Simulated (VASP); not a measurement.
# ZrPbO3 (P4/mmm) in VASP: notebook

The runs below take ZrPbO3 through single point, with r2SCAN.

Program: VASP 6.6.1. These are calculated values, not measurements. Logs are shortened: lines on timing, memory, paths and dates and some standing lists are left out, and cuts for length are marked.

## (1) The cell of the first run

The structure is tetragonal, space group P4/mmm (No. 123). The conventional cell has a = 4.209 Å, b = 4.209 Å, c = 4.146 Å, α = 90.00°, β = 90.00°, γ = 90.00°. Zr (site symmetry 4/mmm) has 6 O at 2.07 to 2.10 Å within 2.7 Å. Pb (site symmetry 4/mmm) has 12 O at 2.95 to 2.98 Å and 8 Zr at 3.63 Å within 3.9 Å. O (site symmetry mmm) has 2 Zr at 2.10 Å within 2.8 Å. O (site symmetry 4/mmm) has 2 Zr at 2.07 Å within 2.7 Å.

## (2) Single point, r2SCAN (strain +0.000 along x and y, -0.015 along z)

POSCAR reads:

```
ZrPbO3
1.0
    4.2089330000      0.0000000000      0.0000000000
    0.0000000000      4.2089330000      0.0000000000
    0.0000000000      0.0000000000      4.1457990050
Zr Pb O
1 1 3
Direct
    0.0000000000      0.0000000000      0.0000000000
    0.5000000000      0.5000000000      0.5000000000
    0.5000000000      0.0000000000      0.0000000000
    0.0000000000      0.0000000000      0.5000000000
    0.0000000000      0.5000000000      0.0000000000
```

INCAR.step1 reads:

```
PREC = Accurate
ENCUT = 520
ISMEAR = 0
SIGMA = 0.05
LREAL = False
LASPH = True
NELM = 60
NBANDS = 30
GGA = PE
ALGO = Normal
EDIFF = 1E-4
LWAVE = True
LCHARG = False
```

INCAR.step2 reads:

```
PREC = Accurate
ENCUT = 520
EDIFF = 1E-6
ISMEAR = 0
SIGMA = 0.05
LREAL = False
LASPH = True
NELM = 60
ALGO = Normal
ISIF = 2
LWAVE = False
LCHARG = False
METAGGA = R2SCAN
LMIXTAU = True
NBANDS = 30
ISTART = 1
```

KPOINTS reads:

```
Automatic mesh
0
Gamma
  6 6 6
```

Potentials or basis: VASP PAW PBE potentials, release 64 (Zr_sv, Pb_d, O).

Started as:

```bash
$ cat potpaw_PBE.64/Zr_sv/POTCAR potpaw_PBE.64/Pb_d/POTCAR potpaw_PBE.64/O/POTCAR > POTCAR
$ cp INCAR.step1 INCAR
$ mpirun -np 1 vasp_std > vasp.out
$ cp INCAR.step2 INCAR
$ mpirun -np 1 vasp_std > vasp.out
```

OUTCAR:

```text
PREC = Accurate
   ENCUT = 520
   EDIFF = 1E-6
   ISMEAR = 0
   LREAL = False
   LASPH = True
   NELM = 60
   ISIF = 2
   METAGGA = R2SCAN
   ISTART = 1

 ion  position               nearest neighbor table
   1  0.000  0.000  0.000-   4 2.07   4 2.07   5 2.10   3 2.10   5 2.10   3 2.10   2 3.63   2 3.63
                             2 3.63   2 3.63   2 3.63   2 3.63   2 3.63   2 3.63
   2  0.500  0.500  0.500-   3 2.95   5 2.95   3 2.95   5 2.95   3 2.95   3 2.95   5 2.95   5 2.95
                             4 2.98   4 2.98   4 2.98   4 2.98   1 3.63   1 3.63   1 3.63   1 3.63
   3  0.500  0.000  0.000-   1 2.10   1 2.10   2 2.95   2 2.95   2 2.95   2 2.95
   4  0.000  0.000  0.500-   1 2.07   1 2.07   2 2.98   2 2.98   2 2.98   2 2.98
   5  0.000  0.500  0.000-   1 2.10   1 2.10   2 2.95   2 2.95   2 2.95   2 2.95

  LATTYP: Found a simple tetragonal cell.
 ALAT       =     4.2089330000
 C/A-ratio  =     0.9850000000

  Lattice vectors:

 A1 = (   4.2089330000,   0.0000000000,   0.0000000000)
 A2 = (   0.0000000000,   4.2089330000,   0.0000000000)
 A3 = (   0.0000000000,   0.0000000000,   4.1457990050)

Analysis of symmetry for initial positions (statically):
=====================================================================
 Subroutine PRICEL returns:
 Original cell was already a primitive cell.

 Routine SETGRP: Setting up the symmetry group for a
 simple tetragonal supercell.

 Subroutine GETGRP returns: Found 16 space group operations
 (whereof 16 operations were pure point group operations)
 out of a pool of 16 trial point group operations.

The static configuration has the point symmetry D_4h.

Analysis of symmetry for dynamics (positions and initial velocities):
=====================================================================
 Subroutine PRICEL returns:
 Original cell was already a primitive cell.

 Routine SETGRP: Setting up the symmetry group for a
 simple tetragonal supercell.

 Subroutine GETGRP returns: Found 16 space group operations
 (whereof 16 operations were pure point group operations)
 out of a pool of 16 trial point group operations.

The dynamic configuration has the point symmetry D_4h.

 Subroutine INISYM returns: Found 16 space group operations
 (whereof 16 operations are pure point group operations),
 and found     1 'primitive' translations

----------------------------------------------------------------------------------------

                                     Primitive cell

  volume of cell :      73.4433

  direct lattice vectors                    reciprocal lattice vectors
     4.208933000  0.000000000  0.000000000     0.237589907  0.000000000  0.000000000
     0.000000000  4.208933000  0.000000000     0.000000000  0.237589907  0.000000000
     0.000000000  0.000000000  4.145799005     0.000000000  0.000000000  0.241208027

  length of vectors
     4.208933000  4.208933000  4.145799005     0.237589907  0.237589907  0.241208027

  position of ions in fractional coordinates (direct lattice)
     0.000000000  0.000000000  0.000000000
     0.500000000  0.500000000  0.500000000
     0.500000000  0.000000000  0.000000000
     0.000000000  0.000000000  0.500000000
     0.000000000  0.500000000  0.000000000

  ion indices of the primitive-cell ions
   primitive index   ion index
                 1           1
                 2           2
                 3           3
                 4           4
                 5           5

----------------------------------------------------------------------------------------

 KPOINTS: Automatic mesh

Automatic generation of k-mesh.
 Grid dimensions read from file:
 generate k-points for:    6    6    6

 Generating k-lattice:

  Cartesian coordinates                     Fractional coordinates (reciprocal lattice)
     0.039598318  0.000000000  0.000000000     0.166666667  0.000000000  0.000000000
     0.000000000  0.039598318  0.000000000     0.000000000  0.166666667  0.000000000
     0.000000000  0.000000000  0.040201338     0.000000000  0.000000000  0.166666667

  Length of vectors
     0.039598318  0.039598318  0.040201338

  Shift w.r.t. Gamma in fractional coordinates (k-lattice)
     0.000000000  0.000000000  0.000000000

 Subroutine IBZKPT returns following result:
 ===========================================

 Found     40 irreducible k-points:

 Following reciprocal coordinates:
            Coordinates               Weight
  0.000000  0.000000  0.000000      1.000000
  0.166667  0.000000  0.000000      4.000000
  0.333333  0.000000  0.000000      4.000000
  0.500000  0.000000  0.000000      2.000000
  0.166667  0.166667  0.000000      4.000000
  0.333333  0.166667  0.000000      8.000000
[... 16 lines left out ...]
  0.333333  0.000000  0.333333      8.000000
  0.500000  0.000000  0.333333      4.000000
 [... further k-points ...]
   k-points           NKPTS =     40   k-points in BZ     NKDIM =     40   number of bands    NBANDS=     30
   number of dos      NEDOS =    301   number of ions     NIONS =      5
   total plane-waves  NPLWV =  32768
   dimension x,y,z NGX =    32 NGY =   32 NGZ =   32
   dimension x,y,z NGXF=    64 NGYF=   64 NGZF=   64
   ions per type =               1   1   3
   NGX,Y,Z   is equivalent  to a cutoff of  12.64, 12.64, 12.83 a.u.
   NGXF,Y,Z  is equivalent  to a cutoff of  25.28, 25.28, 25.66 a.u.
 SYSTEM =  unknown system
   PREC   = accura    normal or accurate (medium, high low for compatibility)
   ISTART =      1    job   : 0-new  1-cont  2-samecut
   ICHARG =      0    charge: 1-file 2-atom 10-const
   ISPIN  =      1    spin polarized calculation?
   LNONCOLLINEAR =      F non collinear calculations
   LSORBIT =      F    spin-orbit coupling
   LASPH  =      T    aspherical Exc in radial PAW
   ENCUT  =  520.0 eV  38.22 Ry    6.18 a.u.   7.83  7.83  7.71*2*pi/ulx,y,z
   NELM   =     60;   NELMIN=  2; NELMDL=  0     # of ELM steps
   EDIFF  = 0.1E-05   stopping-criterion for ELM
   LREAL  =      F    real-space projection
   EDIFFG = 0.1E-04   stopping-criterion for IOM
   NSW    =      0    number of steps for IOM
   IBRION =     -1    ionic relax: 0-MD 1-quasi-New 2-CG
   NFREE  =      0    steps in history (QN), initial steepest desc. (CG)
   ISIF   =      2    stress and relaxation
   ISYM   =      2    0-nonsym 1-usesym 2-fastsym
   POTIM  = 0.5000    time-step for ionic-motion
   TEBEG  =    0.0;   TEEND  =   0.0 temperature during run
   PSTRESS=    0.0 pullay stress
   NELECT =      44.0000    total number of electrons
   NUPDOWN=      -1.0000    fix difference up-down
   EMIN   =  10.00;   EMAX   =-10.00  energy-range for DOS
   EFERMI =   0.00;   METHOD = LEGACY
   ISMEAR =     0;   SIGMA  =   0.05  broadening in eV -4-tet -1-fermi 0-gaus
   EFERMI_NEDOS =   21; number of points for ismear=-14 and -15
   IALGO  =     38    algorithm
   IMIX   =      4    mixing-type and parameters
     AMIX     =   0.40;   BMIX     =  1.00
     AMIX_MAG =   1.60;   BMIX_MAG =  1.00
  volume/ion in A,a.u.               =      14.69        99.12
  Fermi-wavevector in a.u.,A,eV,Ry     =   1.380093  2.607997 25.914421  1.904656
  Thomas-Fermi vector in A             =   2.505002
   LORBIT       =      0    0 simple, 1 ext, 2 COOP (PROOUT), +10 PAW based schemes
   METAGGA = R2SCAN    functional components
   LHFCALC =     F    Hartree Fock is set to
   AEXX    =    0.0000 exact exchange contribution
   IVDW    =     0    specifies the selected vdW correction
   LEPSILON=     F    determine dielectric tensor
   LRPA    =     F    only Hartree local field effects (RPA)
 non-spin polarized calculation
 Gauss-broadening in eV      SIGMA  =   0.05
  energy-cutoff  :      520.00
  volume of cell :       73.44
 maximum number of plane-waves:      1996
 NGX is ok and might be reduce to    32
   NGX = 15   NGY = 15   NGZ = 15

 number of electron      43.9999996 magnetization

 Free energy of the ion-electron system (eV)
  ---------------------------------------------------
  ext. energy  EPLUGINS =         0.00000000
  ---------------------------------------------------
  free energy    TOTEN  =      -110.34206830 eV

  energy without entropy =     -110.34206830  energy(sigma->0) =     -110.34206830

 E-fermi :   5.2185     XC(G=0): -11.4678

 val. band max:        4.9552918076   @ k =   0.5000   0.0000   0.5000
 cond. band min:       7.6579115308   @ k =   0.0000   0.0000   0.5000
 fundamental gap:      2.7026197232
 Fermi energy:         5.2185149470

 k-point     1 :       0.0000    0.0000    0.0000
  band No.  band energies     occupation
      1     -43.6319      2.00000
      2     -21.0753      2.00000
      3     -21.0536      2.00000
      4     -21.0536      2.00000
      5     -12.7346      2.00000
      6     -12.3443      2.00000
[... 22 lines left out ...]
     29      12.6805      0.00000
     30      12.8921      0.00000

 k-point     2 :       0.1667    0.0000    0.0000
  band No.  band energies     occupation
      1     -43.6310      2.00000
      2     -21.1253      2.00000
      3     -21.0739      2.00000
      4     -21.0522      2.00000
      5     -12.6482      2.00000
      6     -12.3060      2.00000
[... 22 lines left out ...]
     29      12.8591      0.00000
     30      13.6276      0.00000

 k-point     3 :       0.3333    0.0000    0.0000
  band No.  band energies     occupation
      1     -43.6292      2.00000
      2     -21.2619      2.00000
      3     -21.0711      2.00000
      4     -21.0494      2.00000
      5     -12.5480      2.00000
      6     -12.2426      2.00000
[... 22 lines left out ...]
     29      12.9118      0.00000
     30      14.9478      0.00000

 k-point     4 :       0.5000    0.0000    0.0000
  band No.  band energies     occupation
      1     -43.6283      2.00000
      2     -21.3272      2.00000
      3     -21.0697      2.00000
      4     -21.0480      2.00000
      5     -12.5115      2.00000
      6     -12.2076      2.00000
[... 22 lines left out ...]
     29      12.9304      0.00000
     30      15.4448      0.00000

 k-point     5 :       0.1667    0.1667    0.0000
  band No.  band energies     occupation
      1     -43.6301      2.00000
      2     -21.1246      2.00000
      3     -21.1226      2.00000
      4     -21.0725      2.00000
      5     -12.5685      2.00000
      6     -12.1757      2.00000
[... 22 lines left out ...]
     29      13.3659      0.00000
     30      14.0072      0.00000
[... 526 lines left out ...]
     29      12.7615      0.00000
     30      15.0510      0.00000

 k-point    22 :       0.1667    0.0000    0.3333
  band No.  band energies     occupation
      1     -43.6277      2.00000
      2     -21.3195      2.00000
      3     -21.1193      2.00000
      4     -21.0469      2.00000
      5     -12.4257      2.00000
      6     -12.0557      2.00000
[... 22 lines left out ...]
     29      13.2846      0.00000
     30      15.4452      0.00000

 k-point    23 :       0.3333    0.0000    0.3333
  band No.  band energies     occupation
      1     -43.6259      2.00000
      2     -21.3155      2.00000
      3     -21.2547      2.00000
      4     -21.0438      2.00000
      5     -12.4283      2.00000
      6     -11.6275      2.00000
[... 22 lines left out ...]
     29      13.6876      0.00000
     30      16.5674      0.00000

 k-point    24 :       0.5000    0.0000    0.3333
  band No.  band energies     occupation
      1     -43.6250      2.00000
      2     -21.3194      2.00000
      3     -21.3135      2.00000
      4     -21.0423      2.00000
      5     -12.4431      2.00000
      6     -11.5084      2.00000
[... 22 lines left out ...]
     29      13.7157      0.00000
     30      17.1588      0.00000

 [... further k-points ...]
[... 5 lines left out ...]
  --------------------------------------------------------------------------------------
  -------------------------------------------------------------------------------------
  Total       -1.8976075     -1.8976075     -0.3799519      0.0000000     -0.0000000      0.0000000
  in kB      -41.3966028    -41.3966028     -8.2887090      0.0000000     -0.0000000      0.0000000
  external PRESSURE =     -30.3606382 kB  Pullay stress =       0.0000000 kB

 VOLUME and BASIS-vectors are now :
 -----------------------------------------------------------------------------
  energy-cutoff  :      520.00
  volume of cell :       73.44
      direct lattice vectors                 reciprocal lattice vectors
     4.208933000  0.000000000  0.000000000     0.237589907  0.000000000  0.000000000
     0.000000000  4.208933000  0.000000000     0.000000000  0.237589907  0.000000000
     0.000000000  0.000000000  4.145799005     0.000000000  0.000000000  0.241208027

 POSITION                                       TOTAL-FORCE (eV/Angst)
 -----------------------------------------------------------------------------------
      0.00000      0.00000      0.00000         0.000000      0.000000      0.000000
      2.10447      2.10447      2.07290         0.000000      0.000000      0.000000
      2.10447      0.00000      0.00000         0.000000      0.000000      0.000000
      0.00000      0.00000      2.07290         0.000000      0.000000      0.000000
      0.00000      2.10447      0.00000         0.000000      0.000000      0.000000
 -----------------------------------------------------------------------------------
    total drift:                                0.000000      0.000000     -0.000000

  FREE ENERGIE OF THE ION-ELECTRON SYSTEM (eV)
  ---------------------------------------------------
  free  energy   TOTEN  =      -110.3420683022 eV

  energy  without entropy=     -110.3420683022  energy(sigma->0) =     -110.34206830
```

It took 7.4 min on 1 thread of Intel Xeon 8259CL, shared host; peak memory 0.25 GiB.

What came out:

| Quantity | Value |
| --- | --- |
| Free energy | -110.3421 eV |
| Pressure | -3.0 GPa |
| Band gap on the k mesh | 2.70 eV (least direct gap 2.77 eV) |

Stress tensor (GPa, compression positive):
```
-4.14  0.00  0.00
 0.00 -4.14  0.00
 0.00  0.00 -0.83
```

Caveat: the cell differs from its parent crystal (strain +0.000 along x and y, -0.015 along z); the cell stands under tension; the PAW data sets were made with another functional, which shifts forces and pressure a little; spin-orbit coupling is left out, which moves the levels of the heavy elements.

## (3) Single point, r2SCAN (strain -0.015 along x and y, +0.015 along z)

Edit POSCAR of step 2 so:

```diff
@@ -2,5 +2,5 @@
 1.0
-    4.2089330000      0.0000000000      0.0000000000
-    0.0000000000      4.2089330000      0.0000000000
-    0.0000000000      0.0000000000      4.1457990050
+    4.1457990050      0.0000000000      0.0000000000
+    0.0000000000      4.1457990050      0.0000000000
+    0.0000000000      0.0000000000      4.2720669950
 Zr Pb O
```

INCAR.step1 reads:

```
SYSTEM = ZrPbO3
  ALGO = Normal
  EDIFF = 1E-4
  ENCUT = 520
  GGA = PE
  ISMEAR = 0
  LASPH = .True.
  LCHARG = .False.
  LREAL = .False.
  LWAVE = .True.
  NBANDS = 30
  NELM = 80
  PREC = Accurate
  SIGMA = 0.05
```

INCAR.step2 reads:

```
SYSTEM = ZrPbO3
  ALGO = Normal
  EDIFF = 1E-6
  ENCUT = 520
  ISIF = 2
  ISMEAR = 0
  ISTART = 1
  LASPH = .True.
  LCHARG = .False.
  LMIXTAU = .True.
  LREAL = .False.
  LWAVE = .False.
  METAGGA = R2SCAN
  NBANDS = 30
  NELM = 80
  PREC = Accurate
  SIGMA = 0.05
```

KPOINTS reads:

```
k-points
0
Gamma
  6 6 6
  0 0 0
```

Potentials or basis: VASP PAW PBE potentials, release 64 (Zr_sv, Pb_d, O).

Started as:

```bash
$ cat potpaw_PBE.64/Zr_sv/POTCAR potpaw_PBE.64/Pb_d/POTCAR potpaw_PBE.64/O/POTCAR > POTCAR
$ cp INCAR.step1 INCAR
$ mpirun -np 1 vasp_std > vasp.out
$ cp INCAR.step2 INCAR
$ mpirun -np 1 vasp_std > vasp.out
```

OUTCAR:

```text
SYSTEM = ZrPbO3
   EDIFF = 1E-6
   ENCUT = 520
   ISIF = 2
   ISMEAR = 0
   ISTART = 1
   LASPH = .True.
   LREAL = .False.
   METAGGA = R2SCAN
   NELM = 80
   PREC = Accurate

 ion  position               nearest neighbor table
   1  0.000  0.000  0.000-   3 2.07   5 2.07   5 2.07   3 2.07   4 2.14   4 2.14   2 3.63   2 3.63
                             2 3.63   2 3.63   2 3.63   2 3.63   2 3.63   2 3.63
   2  0.500  0.500  0.500-   4 2.93   4 2.93   4 2.93   4 2.93   5 2.98   3 2.98   3 2.98   3 2.98
                             5 2.98   5 2.98   5 2.98   3 2.98   1 3.63   1 3.63   1 3.63   1 3.63
   3  0.500  0.000  0.000-   1 2.07   1 2.07   2 2.98   2 2.98   2 2.98   2 2.98
   4  0.000  0.000  0.500-   1 2.14   1 2.14   2 2.93   2 2.93   2 2.93   2 2.93
   5  0.000  0.500  0.000-   1 2.07   1 2.07   2 2.98   2 2.98   2 2.98   2 2.98

  LATTYP: Found a simple tetragonal cell.
 ALAT       =     4.1457990050
 C/A-ratio  =     1.0304568528

  Lattice vectors:

 A1 = (   4.1457990050,   0.0000000000,   0.0000000000)
 A2 = (   0.0000000000,   4.1457990050,   0.0000000000)
 A3 = (   0.0000000000,   0.0000000000,   4.2720669950)
[... 176 lines left out ...]
  ext. energy  EPLUGINS =         0.00000000
  ---------------------------------------------------
  free energy    TOTEN  =      -110.32160334 eV

  energy without entropy =     -110.32160334  energy(sigma->0) =     -110.32160334

 E-fermi :   5.2734     XC(G=0): -11.4686

 val. band max:        4.9910269210   @ k =   0.5000   0.5000   0.0000
 cond. band min:       7.6613596691   @ k =   0.5000   0.0000   0.0000
 fundamental gap:      2.6703327481
 Fermi energy:         5.2734085204

 k-point     1 :       0.0000    0.0000    0.0000
  band No.  band energies     occupation
      1     -43.6245      2.00000
      2     -21.0679      2.00000
      3     -21.0679      2.00000
      4     -21.0316      2.00000
      5     -12.7413      2.00000
      6     -12.3684      2.00000
[... 781 lines left out ...]
     29      13.9457      0.00000
     30      16.7244      0.00000

 [... further k-points ...]
[... 5 lines left out ...]
  --------------------------------------------------------------------------------------
  -------------------------------------------------------------------------------------
  Total       -0.3654794     -0.3654794     -3.1598951      0.0000000     -0.0000000      0.0000000
  in kB       -7.9747845     -7.9747845    -68.9491167      0.0000000     -0.0000000      0.0000000
  external PRESSURE =     -28.2995619 kB  Pullay stress =       0.0000000 kB

 VOLUME and BASIS-vectors are now :
 -----------------------------------------------------------------------------
  energy-cutoff  :      520.00
  volume of cell :       73.43
      direct lattice vectors                 reciprocal lattice vectors
     4.145799005  0.000000000  0.000000000     0.241208027  0.000000000  0.000000000
     0.000000000  4.145799005  0.000000000     0.000000000  0.241208027  0.000000000
     0.000000000  0.000000000  4.272066995     0.000000000  0.000000000  0.234078726

 POSITION                                       TOTAL-FORCE (eV/Angst)
 -----------------------------------------------------------------------------------
      0.00000      0.00000      0.00000         0.000000      0.000000      0.000000
      2.07290      2.07290      2.13603         0.000000      0.000000      0.000000
      2.07290      0.00000      0.00000         0.000000      0.000000      0.000000
      0.00000      0.00000      2.13603         0.000000      0.000000      0.000000
      0.00000      2.07290      0.00000         0.000000      0.000000      0.000000
 -----------------------------------------------------------------------------------
    total drift:                                0.000000      0.000000     -0.000000

  FREE ENERGIE OF THE ION-ELECTRON SYSTEM (eV)
  ---------------------------------------------------
  free  energy   TOTEN  =      -110.3216033385 eV

  energy  without entropy=     -110.3216033385  energy(sigma->0) =     -110.32160334
```

Wall time 5.6 min (1 thread of Intel Xeon 8259CL, shared host); peak memory 0.25 GiB.

What came out:

```yaml
Free_energy: -110.3216 eV
Pressure: -2.8 GPa
Band_gap_on_the_k_mesh: 2.67 eV (least direct gap 2.76 eV)
```

Caveat: the cell differs from its parent crystal (strain -0.015 along x and y, +0.015 along z); the stress differs along the axes, from -7 to -1 GPa; the PAW data sets were made with another functional, which shifts forces and pressure a little; spin-orbit coupling is left out, which moves the levels of the heavy elements.

(Continued in part 2 of 2.)
